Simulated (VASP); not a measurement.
# ReOs (P-6m2) in VASP: a series of runs, part 2 of 2

VASP 6.6.1. Earlier steps stand in the parts before.

### Step 3. Single point, PBEsol

This run uses another cell than the first one, of 14.43 Å³/atom.

The input, INCAR:

```
PREC = Accurate
ENCUT = 520
EDIFF = 1E-6
ISMEAR = 1
SIGMA = 0.05
LREAL = F
LASPH = T
NELM = 80
ALGO = Normal
ISIF = 2
LWAVE = F
LCHARG = F
GGA = PS
NBANDS = 14
```

The input, KPOINTS:

```
Automatic mesh
0
Gamma
  12 12 7
```

The input, POSCAR:

```
ReOs
1.0
    2.7573300000      0.0000000000      0.0000000000
   -1.3786650000      2.3879180000      0.0000000000
    0.0000000000      0.0000000000      4.3824280000
Re Os
1 1
Direct
    0.6666666667      0.3333333333      0.5000000000
    0.0000000000      0.0000000000      0.0000000000
```

Potentials or basis: VASP PAW PBE potentials, release 64 (Re, Os).

Launch:

```sh
cat potpaw_PBE.64/Re/POTCAR potpaw_PBE.64/Os/POTCAR > POTCAR
mpirun -np 1 vasp_std > vasp.out
```

OUTCAR:

```text
PREC = Accurate
   ENCUT = 520
   EDIFF = 1E-6
   ISMEAR = 1
   LREAL = F
   LASPH = T
   NELM = 80
   ISIF = 2
   GGA = PS

 ion  position               nearest neighbor table
   1  0.667  0.333  0.500-   2 2.71   2 2.71   2 2.71   2 2.71   2 2.71   2 2.71
   2  0.000  0.000  0.000-   1 2.71   1 2.71   1 2.71   1 2.71   1 2.71   1 2.71

  LATTYP: Found a hexagonal cell.
 ALAT       =     2.7573300000
 C/A-ratio  =     1.5893737783

  Lattice vectors:

 A1 = (   2.7573300000,   0.0000000000,   0.0000000000)
 A2 = (  -1.3786650000,   2.3879180000,   0.0000000000)
 A3 = (   0.0000000000,   0.0000000000,   4.3824280000)

Analysis of symmetry for initial positions (statically):
=====================================================================
 Subroutine PRICEL returns:
 Original cell was already a primitive cell.

 Routine SETGRP: Setting up the symmetry group for a
 hexagonal supercell.

 Subroutine GETGRP returns: Found 12 space group operations
 (whereof 12 operations were pure point group operations)
 out of a pool of 24 trial point group operations.

The static configuration has the point symmetry D_3h.
[... 175 lines left out ...]
      5       6.2964      2.00000
      6       7.1455      2.00000
      7       7.1455      2.00000
      8       7.5912      2.00000
      9       7.5912      2.00000
     10       8.7854     -0.00000
     11      11.0378      0.00000
     12      11.0378      0.00000
     13      17.9436      0.00000
     14      22.4937      0.00000
[... 377 lines left out ...]
      1       1.2031      2.00000
      2       2.4682      2.00000
      3       3.5739      2.00000
      4       4.7672      2.00000
      5       6.1532      2.00000
      6       6.2118      2.00000
      7       7.1855      2.00000
      8       9.1834     -0.00000
      9       9.8385      0.00000
     10      10.4058      0.00000
     11      11.7441      0.00000
     12      15.8901      0.00000
     13      18.6036      0.00000
     14      21.2486      0.00000

 [... further k-points ...]

------------------------ aborting loop because EDIFF is reached ----------------------------------------

  FORCE on cell =-STRESS in cart. coord.  units (eV):
  Direction    XX          YY          ZZ          XY          YZ          ZX
  --------------------------------------------------------------------------------------
  -------------------------------------------------------------------------------------
  Total       -1.2308437     -1.2308438     -1.2479347      0.0000000      0.0000000      0.0000000
  in kB      -68.3424485    -68.3424584    -69.2914235      0.0000000      0.0000000      0.0000000
  external PRESSURE =     -68.6587768 kB  Pullay stress =       0.0000000 kB

 VOLUME and BASIS-vectors are now :
 -----------------------------------------------------------------------------
  energy-cutoff  :      520.00
  volume of cell :       28.86
      direct lattice vectors                 reciprocal lattice vectors
     2.757330000  0.000000000  0.000000000     0.362669684  0.209387425  0.000000000
    -1.378665000  2.387918000  0.000000000     0.000000000  0.418774849  0.000000000
     0.000000000  0.000000000  4.382428000     0.000000000  0.000000000  0.228184011

 POSITION                                       TOTAL-FORCE (eV/Angst)
 -----------------------------------------------------------------------------------
      1.37867      0.79597      2.19121        -0.000000     -0.000000      0.000000
      0.00000      0.00000      0.00000         0.000000      0.000000      0.000000
 -----------------------------------------------------------------------------------
    total drift:                               -0.000000     -0.000000      0.000000

  FREE ENERGIE OF THE ION-ELECTRON SYSTEM (eV)
  ---------------------------------------------------
  free  energy   TOTEN  =       -25.7796101966 eV

  energy  without entropy=      -25.7798835459  energy(sigma->0) =      -25.77970131
```

stdout:

```text
POSCAR found type information on POSCAR ReOs
 POSCAR found :  2 types and       2 ions
 scaLAPACK will be used
 -----------------------------------------------------------------------------
|                                                                             |
|                                                                             |
|     You enforced a specific xc type in the INCAR file but a different       |
|     I HOPE YOU KNOW WHAT YOU ARE DOING!                                     |
|                                                                             |
 -----------------------------------------------------------------------------

 LDA part: xc-table for (Slater+PW92), standard interpolation
 POSCAR, INCAR and KPOINTS ok, starting setup
 FFT: planning ... GRIDC
 FFT: planning ... GRID_SOFT
 FFT: planning ... GRID
 WAVECAR not read
 entering main loop
```

Wall time 58 s (1 thread of Intel Xeon 8259CL, shared host); peak memory 0.18 GiB.

Results:

| Quantity | Value |
| --- | --- |
| Free energy | -25.7796 eV |
| Pressure | -6.9 GPa |
| Band gap on the k mesh | zero (an odd number of electrons rules out a gap without spin polarisation) |

Caveat: the cell stands under tension; the PAW data sets were made with another functional, which shifts forces and pressure a little; spin-orbit coupling is left out, which moves the levels of the heavy elements.

### Step 4. Single point, PBEsol

This run uses another cell than the first one, of 14.79 Å³/atom.

The input, INCAR:

```
SYSTEM = ReOs
ALGO = Normal ; EDIFF = 1E-6
ENCUT = 520 ; GGA = PS
ISIF = 2 ; ISMEAR = 1
LASPH = .True. ; LCHARG = .True.
LELF = .True. ; LREAL = .False.
LVHAR = .True. ; LWAVE = .False.
NBANDS = 14 ; NELM = 80
PREC = Accurate ; SIGMA = 0.05
```

The input, KPOINTS:

```
k-points
0
Gamma
  12 12 7
  0 0 0
```

The input, POSCAR:

```
ReOs
1.0
    2.7801188847      0.0000000000      0.0000000000
   -1.3900594423      2.4076537545      0.0000000000
    0.0000000000      0.0000000000      4.4186480558
Re Os
1 1
Direct
    0.6666666667      0.3333333333      0.5000000000
    0.0000000000      0.0000000000      0.0000000000
```

Launch:

```sh
cat potpaw_PBE.64/Re/POTCAR potpaw_PBE.64/Os/POTCAR > POTCAR
mpirun -np 1 vasp_std > vasp.out
```

Run time: 61 s. Hardware: 1 thread of Intel Xeon 8259CL, shared host; peak memory 0.18 GiB.

Results (log left out):

```yaml
Free_energy: -25.7282 eV
Pressure: -16.0 GPa
Band_gap_on_the_k_mesh: zero (an odd number of electrons rules out a gap without spin polarisation)
```

Stress tensor (GPa, compression positive):
```
-15.80   0.00   0.00
  0.00 -15.80   0.00
  0.00   0.00 -16.44
```

Levels at points of the mesh, in eV from the Fermi level:
| k point | band 5 | band 6 | band 7 | band 8 | band 9 | band 10 |
| --- | --- | --- | --- | --- | --- | --- |
| (0.00, 0.00, 0.00) | -1.99 | -1.17 | -1.17 | -0.74 | -0.74 | 0.40 |
| (0.50, 0.00, 0.00) | -2.26 | -1.80 | -1.10 | 2.36 | 3.52 | 3.94 |

Caveat: the cell stands under tension; the PAW data sets were made with another functional, which shifts forces and pressure a little; spin-orbit coupling is left out, which moves the levels of the heavy elements.

### Step 5. Single point, PBEsol

This run uses another cell than the first one, of 15.15 Å³/atom.

The input, INCAR:

```
PREC = Accurate ; ENCUT = 520
EDIFF = 1E-7 ; ISMEAR = 1
SIGMA = 0.05 ; LREAL = F
LASPH = T ; NELM = 100
ALGO = Normal ; ISIF = 2
LWAVE = F ; LCHARG = F
GGA = PS ; NBANDS = 14
```

The input, KPOINTS:

```
regular mesh
0
Gamma
  12 12 7
```

The input, POSCAR:

```
ReOs
1.0
    2.8025401665      0.0000000000      0.0000000000
   -1.4012700833      2.4270711556      0.0000000000
    0.0000000000      0.0000000000      4.4542838532
Re Os
1 1
Direct
    0.6666666667      0.3333333333      0.5000000000
    0.0000000000      0.0000000000      0.0000000000
```

Launch:

```sh
cat potpaw_PBE.64/Re/POTCAR potpaw_PBE.64/Os/POTCAR > POTCAR
mpirun -np 1 vasp_std > vasp.out
```

Wall time 82 s (1 thread of Intel Xeon 8259CL, shared host); peak memory 0.18 GiB.

It converged, with:

| Property | Result |
| --- | --- |
| Free energy | -25.6385 eV |
| Pressure | -23.9 GPa |
| Band gap on the k mesh | zero (an odd number of electrons rules out a gap without spin polarisation) |

Stress tensor (GPa, compression positive):
```
-23.53   0.00   0.00
  0.00 -23.53   0.00
  0.00   0.00 -24.63
```

Levels at points of the mesh, in eV from the Fermi level:
```csv
k point,band 5,band 6,band 7,band 8,band 9,band 10
"(0.00, 0.00, 0.00)",-1.91,-1.11,-1.11,-0.71,-0.71,0.39
"(0.50, 0.00, 0.00)",-2.21,-1.74,-1.06,2.27,3.39,3.80
```

Caveat: the cell stands under tension; the PAW data sets were made with another functional, which shifts forces and pressure a little; spin-orbit coupling is left out, which moves the levels of the heavy elements.

### Step 6. Overview

```csv
cell,gap on the mesh (eV),pressure (GPa)
"a = 2.734, b = 2.734, c = 4.346 Å, angles 90.0, 90.0, 120.0°, 2 atoms",none,3.7
"a = 2.757, b = 2.757, c = 4.382 Å, angles 90.0, 90.0, 120.0°, 2 atoms",none,-6.9
"a = 2.780, b = 2.780, c = 4.419 Å, angles 90.0, 90.0, 120.0°, 2 atoms",none,-16.0
"a = 2.803, b = 2.803, c = 4.454 Å, angles 90.0, 90.0, 120.0°, 2 atoms",none,-23.9
```

Alike in all rows: task single point; level PBEsol; potentials or basis VASP PAW PBE potentials, release 64 (Re, Os); no spin polarisation; k mesh 12 × 12 × 7; cutoff (eV) 520; smearing methfessel-paxton 0.05 eV.

Caveats: the PAW data sets were made with another functional, which shifts forces and pressure a little; spin-orbit coupling is left out, which moves the levels of the heavy elements; the cell stands under tension (at least some runs); the cell stands under pressure (at least some runs).

Absolute energies hang on the potentials; compare differences alone.
